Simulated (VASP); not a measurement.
# CdPd (P4/mmm) in VASP: further runs, part 3 of 3

VASP 6.6.1. The steps go on from the part before.

### Step 5. Electric field gradients, PBEsol (16.48 Å³/atom)

This run uses another cell than the first one, of 16.48 Å³/atom.

The input, INCAR:

```
SYSTEM = CdPd
ALGO = Normal
EDIFF = 1E-8
ENCUT = 520
GGA = PS
ISIF = 2
ISMEAR = -1
LASPH = .TRUE.
LCHARG = .FALSE.
LEFG = .TRUE.
LREAL = .FALSE.
LWAVE = .FALSE.
NBANDS = 18
NELM = 80
PREC = Accurate
SIGMA = 0.05
```

The input, KPOINTS:

```
k-points
0
G
  11 11 9
  0 0 0
```

The input, POSCAR:

```
CdPd
1.0
    3.0174741719      0.0000000000      0.0000000000
    0.0000000000      3.0174741719      0.0000000000
    0.0000000000      0.0000000000      3.6188560966
Cd Pd
1 1
Direct
    0.0000000000      0.0000000000      0.0000000000
    0.5000000000      0.5000000000      0.5000000000
```

Potentials or basis: VASP PAW PBE potentials, release 64 (Cd, Pd).

The run is started by

```
cat potpaw_PBE.64/Cd/POTCAR potpaw_PBE.64/Pd/POTCAR > POTCAR
mpirun -np 1 vasp_std > vasp.out
```

OUTCAR:

```text
SYSTEM = CdPd
   EDIFF = 1E-8
   ENCUT = 520
   GGA = PS
   ISIF = 2
   ISMEAR = -1
   LASPH = .TRUE.
   LREAL = .FALSE.
   NELM = 80
   PREC = Accurate

 ion  position               nearest neighbor table
   1  0.000  0.000  0.000-   2 2.80   2 2.80   2 2.80   2 2.80   2 2.80   2 2.80   2 2.80   2 2.80

   2  0.500  0.500  0.500-   1 2.80   1 2.80   1 2.80   1 2.80   1 2.80   1 2.80   1 2.80   1 2.80

  LATTYP: Found a simple tetragonal cell.
 ALAT       =     3.0174741719
 C/A-ratio  =     1.1992997754

  Lattice vectors:

 A1 = (   3.0174741719,   0.0000000000,   0.0000000000)
[... 718 lines left out ...]
  free  energy   TOTEN  =        -7.9933292481 eV

  energy  without entropy=       -7.9901679649  energy(sigma->0) =       -7.99174861

 Electric field gradients (V/A^2)
---------------------------------------------------------------------
 ion       V_xx      V_yy      V_zz      V_xy      V_xz      V_yz
---------------------------------------------------------------------
   1      16.658    16.658   -33.316     0.000    -0.000     0.000
   2     -13.662   -13.662    27.325    -0.000    -0.000     0.000
---------------------------------------------------------------------

 Electric field gradients after diagonalization (V/A^2)
 (convention: |V_zz| > |V_xx| > |V_yy|)
----------------------------------------------------------------------
 ion       V_xx      V_yy      V_zz     asymmetry (V_yy - V_xx)/ V_zz
----------------------------------------------------------------------
   1      16.658    16.658   -33.316       0.000
   2     -13.662   -13.662    27.325       0.000
----------------------------------------------------------------------

           NMR quadrupolar parameters

 Cq : quadrupolar parameter    Cq=e*Q*V_zz/h
 eta: asymmetry parameters     (V_yy - V_xx)/ V_zz
 Q  : nuclear electric quadrupole moment in mb (millibarn)
----------------------------------------------------------------------
 ion       Cq(MHz)       eta       Q (mb)
----------------------------------------------------------------------
   1      -0.081       0.000       1.000
   2       0.066       0.000       1.000
----------------------------------------------------------------------
```

stdout:

```text
POSCAR found type information on POSCAR CdPd
 POSCAR found :  2 types and       2 ions
 scaLAPACK will be used
 -----------------------------------------------------------------------------
|                                                                             |
|                                                                             |
|     You enforced a specific xc type in the INCAR file but a different       |
|     I HOPE YOU KNOW WHAT YOU ARE DOING!                                     |
|                                                                             |
 -----------------------------------------------------------------------------

 LDA part: xc-table for (Slater+PW92), standard interpolation
 POSCAR, INCAR and KPOINTS ok, starting setup
 FFT: planning ... GRIDC
 FFT: planning ... GRID_SOFT
 FFT: planning ... GRID
 WAVECAR not read
 entering main loop
ion   1

ion   2
```

Run time: 28 s. Hardware: 1 thread of Intel Xeon 8481C, shared host; peak memory 0.19 GiB.

What came out:

* Free energy: -7.9933 eV
* Pressure: 0.9 GPa
* Band gap on the k mesh: zero (bands 11 and 12 overlap by 5.08 eV)
* Largest electric field gradient by atom: Cd -33.3; Pd +27.3 V/Å²

Stress tensor (GPa, compression positive):
```
0.57 0.00 0.00
0.00 0.57 0.00
0.00 0.00 1.50
```

Levels at points of the mesh, in eV from the Fermi level:
| k point | band 8 | band 9 | band 10 | band 11 | band 12 | band 13 | band 14 | band 15 |
| --- | --- | --- | --- | --- | --- | --- | --- | --- |
| (0.00, 0.00, 0.00) | -3.17 | -1.73 | -1.73 | -1.45 | 3.10 | 8.21 | 8.21 | 9.37 |

Electric field gradients, principal values (V/Å²):
```
atom    least   middle  greatest (by size)
1 Cd   16.658   16.658             -33.316
2 Pd  -13.662  -13.662              27.325
```

Caveat: without QUAD_EFG the Cq values of the log hold for a quadrupole moment of 1 mb, not for the nuclei; the PAW data sets were made with another functional, which shifts forces and pressure a little.

### Step 6. Electric field gradients, PBEsol (15.64 Å³/atom)

This run uses another cell than the first one, of 15.64 Å³/atom.

The input, INCAR:

```
SYSTEM = CdPd
ALGO = Normal
EDIFF = 1E-8
ENCUT = 520
GGA = PS
ISIF = 2
ISMEAR = -1
LASPH = .True.
LCHARG = .False.
LEFG = .True.
LREAL = .False.
LWAVE = .False.
NBANDS = 18
NELM = 60
PREC = Accurate
SIGMA = 0.05
```

The input, KPOINTS:

```
k-points
0
Gamma
  11 11 9
  0 0 0
```

The input, POSCAR:

```
CdPd
1.0
    2.9657949028      0.0000000000      0.0000000000
    0.0000000000      2.9657949028      0.0000000000
    0.0000000000      0.0000000000      3.5568771608
Cd Pd
1 1
Direct
    0.0000000000      0.0000000000      0.0000000000
    0.5000000000      0.5000000000      0.5000000000
```

Potentials or basis: VASP PAW PBE potentials, release 64 (Cd, Pd).

The run is started by

```
cat potpaw_PBE.64/Cd/POTCAR potpaw_PBE.64/Pd/POTCAR > POTCAR
mpirun -np 1 vasp_std > vasp.out
```

OUTCAR:

```text
SYSTEM = CdPd
   EDIFF = 1E-8
   ENCUT = 520
   GGA = PS
   ISIF = 2
   ISMEAR = -1
   LASPH = .True.
   LREAL = .False.
   NELM = 60
   PREC = Accurate

 ion  position               nearest neighbor table
   1  0.000  0.000  0.000-   2 2.75   2 2.75   2 2.75   2 2.75   2 2.75   2 2.75   2 2.75   2 2.75

   2  0.500  0.500  0.500-   1 2.75   1 2.75   1 2.75   1 2.75   1 2.75   1 2.75   1 2.75   1 2.75

  LATTYP: Found a simple tetragonal cell.
 ALAT       =     2.9657949028
 C/A-ratio  =     1.1992997754

  Lattice vectors:

 A1 = (   2.9657949028,   0.0000000000,   0.0000000000)
 A2 = (   0.0000000000,   2.9657949028,   0.0000000000)
 A3 = (   0.0000000000,   0.0000000000,   3.5568771608)

Analysis of symmetry for initial positions (statically):
=====================================================================
 Subroutine PRICEL returns:
 Original cell was already a primitive cell.

 Routine SETGRP: Setting up the symmetry group for a
 simple tetragonal supercell.

 Subroutine GETGRP returns: Found 16 space group operations
 (whereof 16 operations were pure point group operations)
 out of a pool of 16 trial point group operations.

The static configuration has the point symmetry D_4h.

Analysis of symmetry for dynamics (positions and initial velocities):
=====================================================================
 Subroutine PRICEL returns:
 Original cell was already a primitive cell.

 Routine SETGRP: Setting up the symmetry group for a
 simple tetragonal supercell.

 Subroutine GETGRP returns: Found 16 space group operations
 (whereof 16 operations were pure point group operations)
 out of a pool of 16 trial point group operations.

The dynamic configuration has the point symmetry D_4h.

 Subroutine INISYM returns: Found 16 space group operations
 (whereof 16 operations are pure point group operations),
 and found     1 'primitive' translations

----------------------------------------------------------------------------------------

                                     Primitive cell

  volume of cell :      31.2861

  direct lattice vectors                    reciprocal lattice vectors
     2.965794903  0.000000000  0.000000000     0.337177732  0.000000000  0.000000000
     0.000000000  2.965794903  0.000000000     0.000000000  0.337177732  0.000000000
     0.000000000  0.000000000  3.556877161     0.000000000  0.000000000  0.281145498

  length of vectors
     2.965794903  2.965794903  3.556877161     0.337177732  0.337177732  0.281145498

  position of ions in fractional coordinates (direct lattice)
     0.000000000  0.000000000  0.000000000
     0.500000000  0.500000000  0.500000000

  ion indices of the primitive-cell ions
   primitive index   ion index
                 1           1
                 2           2

----------------------------------------------------------------------------------------

 KPOINTS: k-points

Automatic generation of k-mesh.
 Grid dimensions read from file:
[... 72 lines left out ...]
   ISYM   =      2    0-nonsym 1-usesym 2-fastsym
   POTIM  = 0.5000    time-step for ionic-motion
   TEBEG  =    0.0;   TEEND  =   0.0 temperature during run
   PSTRESS=    0.0 pullay stress
   NELECT =      22.0000    total number of electrons
   NUPDOWN=      -1.0000    fix difference up-down
   EMIN   =  10.00;   EMAX   =-10.00  energy-range for DOS
   EFERMI =   0.00;   METHOD = LEGACY
   ISMEAR =    -1;   SIGMA  =   0.05  broadening in eV -4-tet -1-fermi 0-gaus
   EFERMI_NEDOS =   21; number of points for ismear=-14 and -15
   IALGO  =     38    algorithm
   IMIX   =      4    mixing-type and parameters
     AMIX     =   0.40;   BMIX     =  1.00
     AMIX_MAG =   1.60;   BMIX_MAG =  1.00
  volume/ion in A,a.u.               =      15.64       105.56
  Fermi-wavevector in a.u.,A,eV,Ry     =   1.455790  2.751044 28.835156  2.119324
  Thomas-Fermi vector in A             =   2.572783
   LORBIT       =      0    0 simple, 1 ext, 2 COOP (PROOUT), +10 PAW based schemes
   GGA     = PS    functional components
   LHFCALC =     F    Hartree Fock is set to
   AEXX    =    0.0000 exact exchange contribution
   IVDW    =     0    specifies the selected vdW correction
   LEPSILON=     F    determine dielectric tensor
   LRPA    =     F    only Hartree local field effects (RPA)
 non-spin polarized calculation
  energy-cutoff  :      520.00
  volume of cell :       31.29
 maximum number of plane-waves:       861
 NGX is ok and might be reduce to    24
   NGX = 11   NGY = 11   NGZ = 13

 number of electron      22.0000006 magnetization

 Free energy of the ion-electron system (eV)
  ---------------------------------------------------
  ext. energy  EPLUGINS =         0.00000000
  ---------------------------------------------------
  free energy    TOTEN  =        -7.94181768 eV

  energy without entropy =       -7.93898264  energy(sigma->0) =       -7.94040016

 E-fermi :   6.9831     XC(G=0): -13.0072

 val. band max:        6.9571911085   @ k =   0.4545   0.0000   0.3333
 cond. band min:       6.9950836172   @ k =   0.2727   0.1818   0.4444
 fundamental gap:      0.0378925087
 Fermi energy:         6.9831071344

 k-point     1 :       0.0000    0.0000    0.0000
  band No.  band energies     occupation
      1      -2.6915      2.00000
      2      -2.5763      2.00000
      3      -2.1310      2.00000
      4      -1.4872      2.00000
      5      -1.4872      2.00000
      6      -1.1884      2.00000
[... 481 lines left out ...]
      5      -1.3004      2.00000
      6      -1.2585      2.00000
[... 10 lines left out ...]
     17      22.8841      0.00000
     18      24.3747      0.00000

 [... further k-points ...]

------------------------ aborting loop because EDIFF is reached ----------------------------------------

  FORCE on cell =-STRESS in cart. coord.  units (eV):
  Direction    XX          YY          ZZ          XY          YZ          ZX
  --------------------------------------------------------------------------------------
  -------------------------------------------------------------------------------------
  Total        1.7646789      1.7646789      1.9737460      0.0000000      0.0000000      0.0000000
  in kB       90.3701873     90.3701873    101.0766277      0.0000000      0.0000000      0.0000000
  external PRESSURE =      93.9390008 kB  Pullay stress =       0.0000000 kB

 VOLUME and BASIS-vectors are now :
 -----------------------------------------------------------------------------
  energy-cutoff  :      520.00
  volume of cell :       31.29
      direct lattice vectors                 reciprocal lattice vectors
     2.965794903  0.000000000  0.000000000     0.337177732  0.000000000  0.000000000
     0.000000000  2.965794903  0.000000000     0.000000000  0.337177732  0.000000000
     0.000000000  0.000000000  3.556877161     0.000000000  0.000000000  0.281145498

 POSITION                                       TOTAL-FORCE (eV/Angst)
 -----------------------------------------------------------------------------------
      0.00000      0.00000      0.00000         0.000000      0.000000      0.000000
      1.48290      1.48290      1.77844         0.000000      0.000000      0.000000
 -----------------------------------------------------------------------------------
    total drift:                                0.000000      0.000000     -0.000000

  FREE ENERGIE OF THE ION-ELECTRON SYSTEM (eV)
  ---------------------------------------------------
  free  energy   TOTEN  =        -7.9418176834 eV

  energy  without entropy=       -7.9389826373  energy(sigma->0) =       -7.94040016

 Electric field gradients (V/A^2)
---------------------------------------------------------------------
 ion       V_xx      V_yy      V_zz      V_xy      V_xz      V_yz
---------------------------------------------------------------------
   1      17.497    17.497   -34.994    -0.000    -0.000    -0.000
   2     -15.482   -15.482    30.965     0.000    -0.000    -0.000
---------------------------------------------------------------------

 Electric field gradients after diagonalization (V/A^2)
 (convention: |V_zz| > |V_xx| > |V_yy|)
----------------------------------------------------------------------
 ion       V_xx      V_yy      V_zz     asymmetry (V_yy - V_xx)/ V_zz
----------------------------------------------------------------------
   1      17.497    17.497   -34.994       0.000
   2     -15.482   -15.482    30.965       0.000
----------------------------------------------------------------------

           NMR quadrupolar parameters

 Cq : quadrupolar parameter    Cq=e*Q*V_zz/h
 eta: asymmetry parameters     (V_yy - V_xx)/ V_zz
 Q  : nuclear electric quadrupole moment in mb (millibarn)
----------------------------------------------------------------------
 ion       Cq(MHz)       eta       Q (mb)
----------------------------------------------------------------------
   1      -0.085       0.000       1.000
   2       0.075       0.000       1.000
----------------------------------------------------------------------
```

stdout:

```text
POSCAR found type information on POSCAR CdPd
 POSCAR found :  2 types and       2 ions
 scaLAPACK will be used
 -----------------------------------------------------------------------------
|                                                                             |
|                                                                             |
|     You enforced a specific xc type in the INCAR file but a different       |
|     I HOPE YOU KNOW WHAT YOU ARE DOING!                                     |
|                                                                             |
 -----------------------------------------------------------------------------

 LDA part: xc-table for (Slater+PW92), standard interpolation
 POSCAR, INCAR and KPOINTS ok, starting setup
 FFT: planning ... GRIDC
 FFT: planning ... GRID_SOFT
 FFT: planning ... GRID
 WAVECAR not read
 entering main loop
ion   1

ion   2
```

It took 27 s on 1 thread of Intel Xeon 8481C, shared host; peak memory 0.19 GiB.

Results:

- Free energy: -7.9418 eV
- Pressure: 9.4 GPa
- Band gap on the k mesh: zero (bands 11 and 12 overlap by 5.40 eV)
- Largest electric field gradient by atom: Cd -35.0; Pd +31.0 V/Å²

Electric field gradients, principal values (V/Å²):
```
atom    least   middle  greatest (by size)
1 Cd   17.497   17.497             -34.994
2 Pd  -15.482  -15.482              30.965
```

Caveat: the cell stands under pressure; without QUAD_EFG the Cq values of the log hold for a quadrupole moment of 1 mb, not for the nuclei; the PAW data sets were made with another functional, which shifts forces and pressure a little.

### Step 7. The runs side by side

```tsv
cell	gap on the mesh (eV)	pressure (GPa)
a = 2.987, b = 2.987, c = 3.582 Å, 2 atoms	none	5.7
a = 3.038, b = 3.038, c = 3.643 Å, 2 atoms	none	-1.8
a = 3.017, b = 3.017, c = 3.619 Å, 2 atoms	none	0.9
a = 2.966, b = 2.966, c = 3.557 Å, 2 atoms	none	9.4
```

Alike in all rows: task electric field gradients; level PBEsol; potentials or basis VASP PAW PBE potentials, release 64 (Cd, Pd); no spin polarisation; k mesh 11 × 11 × 9; cutoff (eV) 520; smearing fermi-dirac 0.05 eV.

Caveats: the PAW data sets were made with another functional, which shifts forces and pressure a little; the cell stands under pressure (at least some runs).

Total energies depend on the potentials used, so only differences within one code and one set of settings carry meaning.

The gap in the log of VASP goes by the Fermi energy; the results here count the filled bands.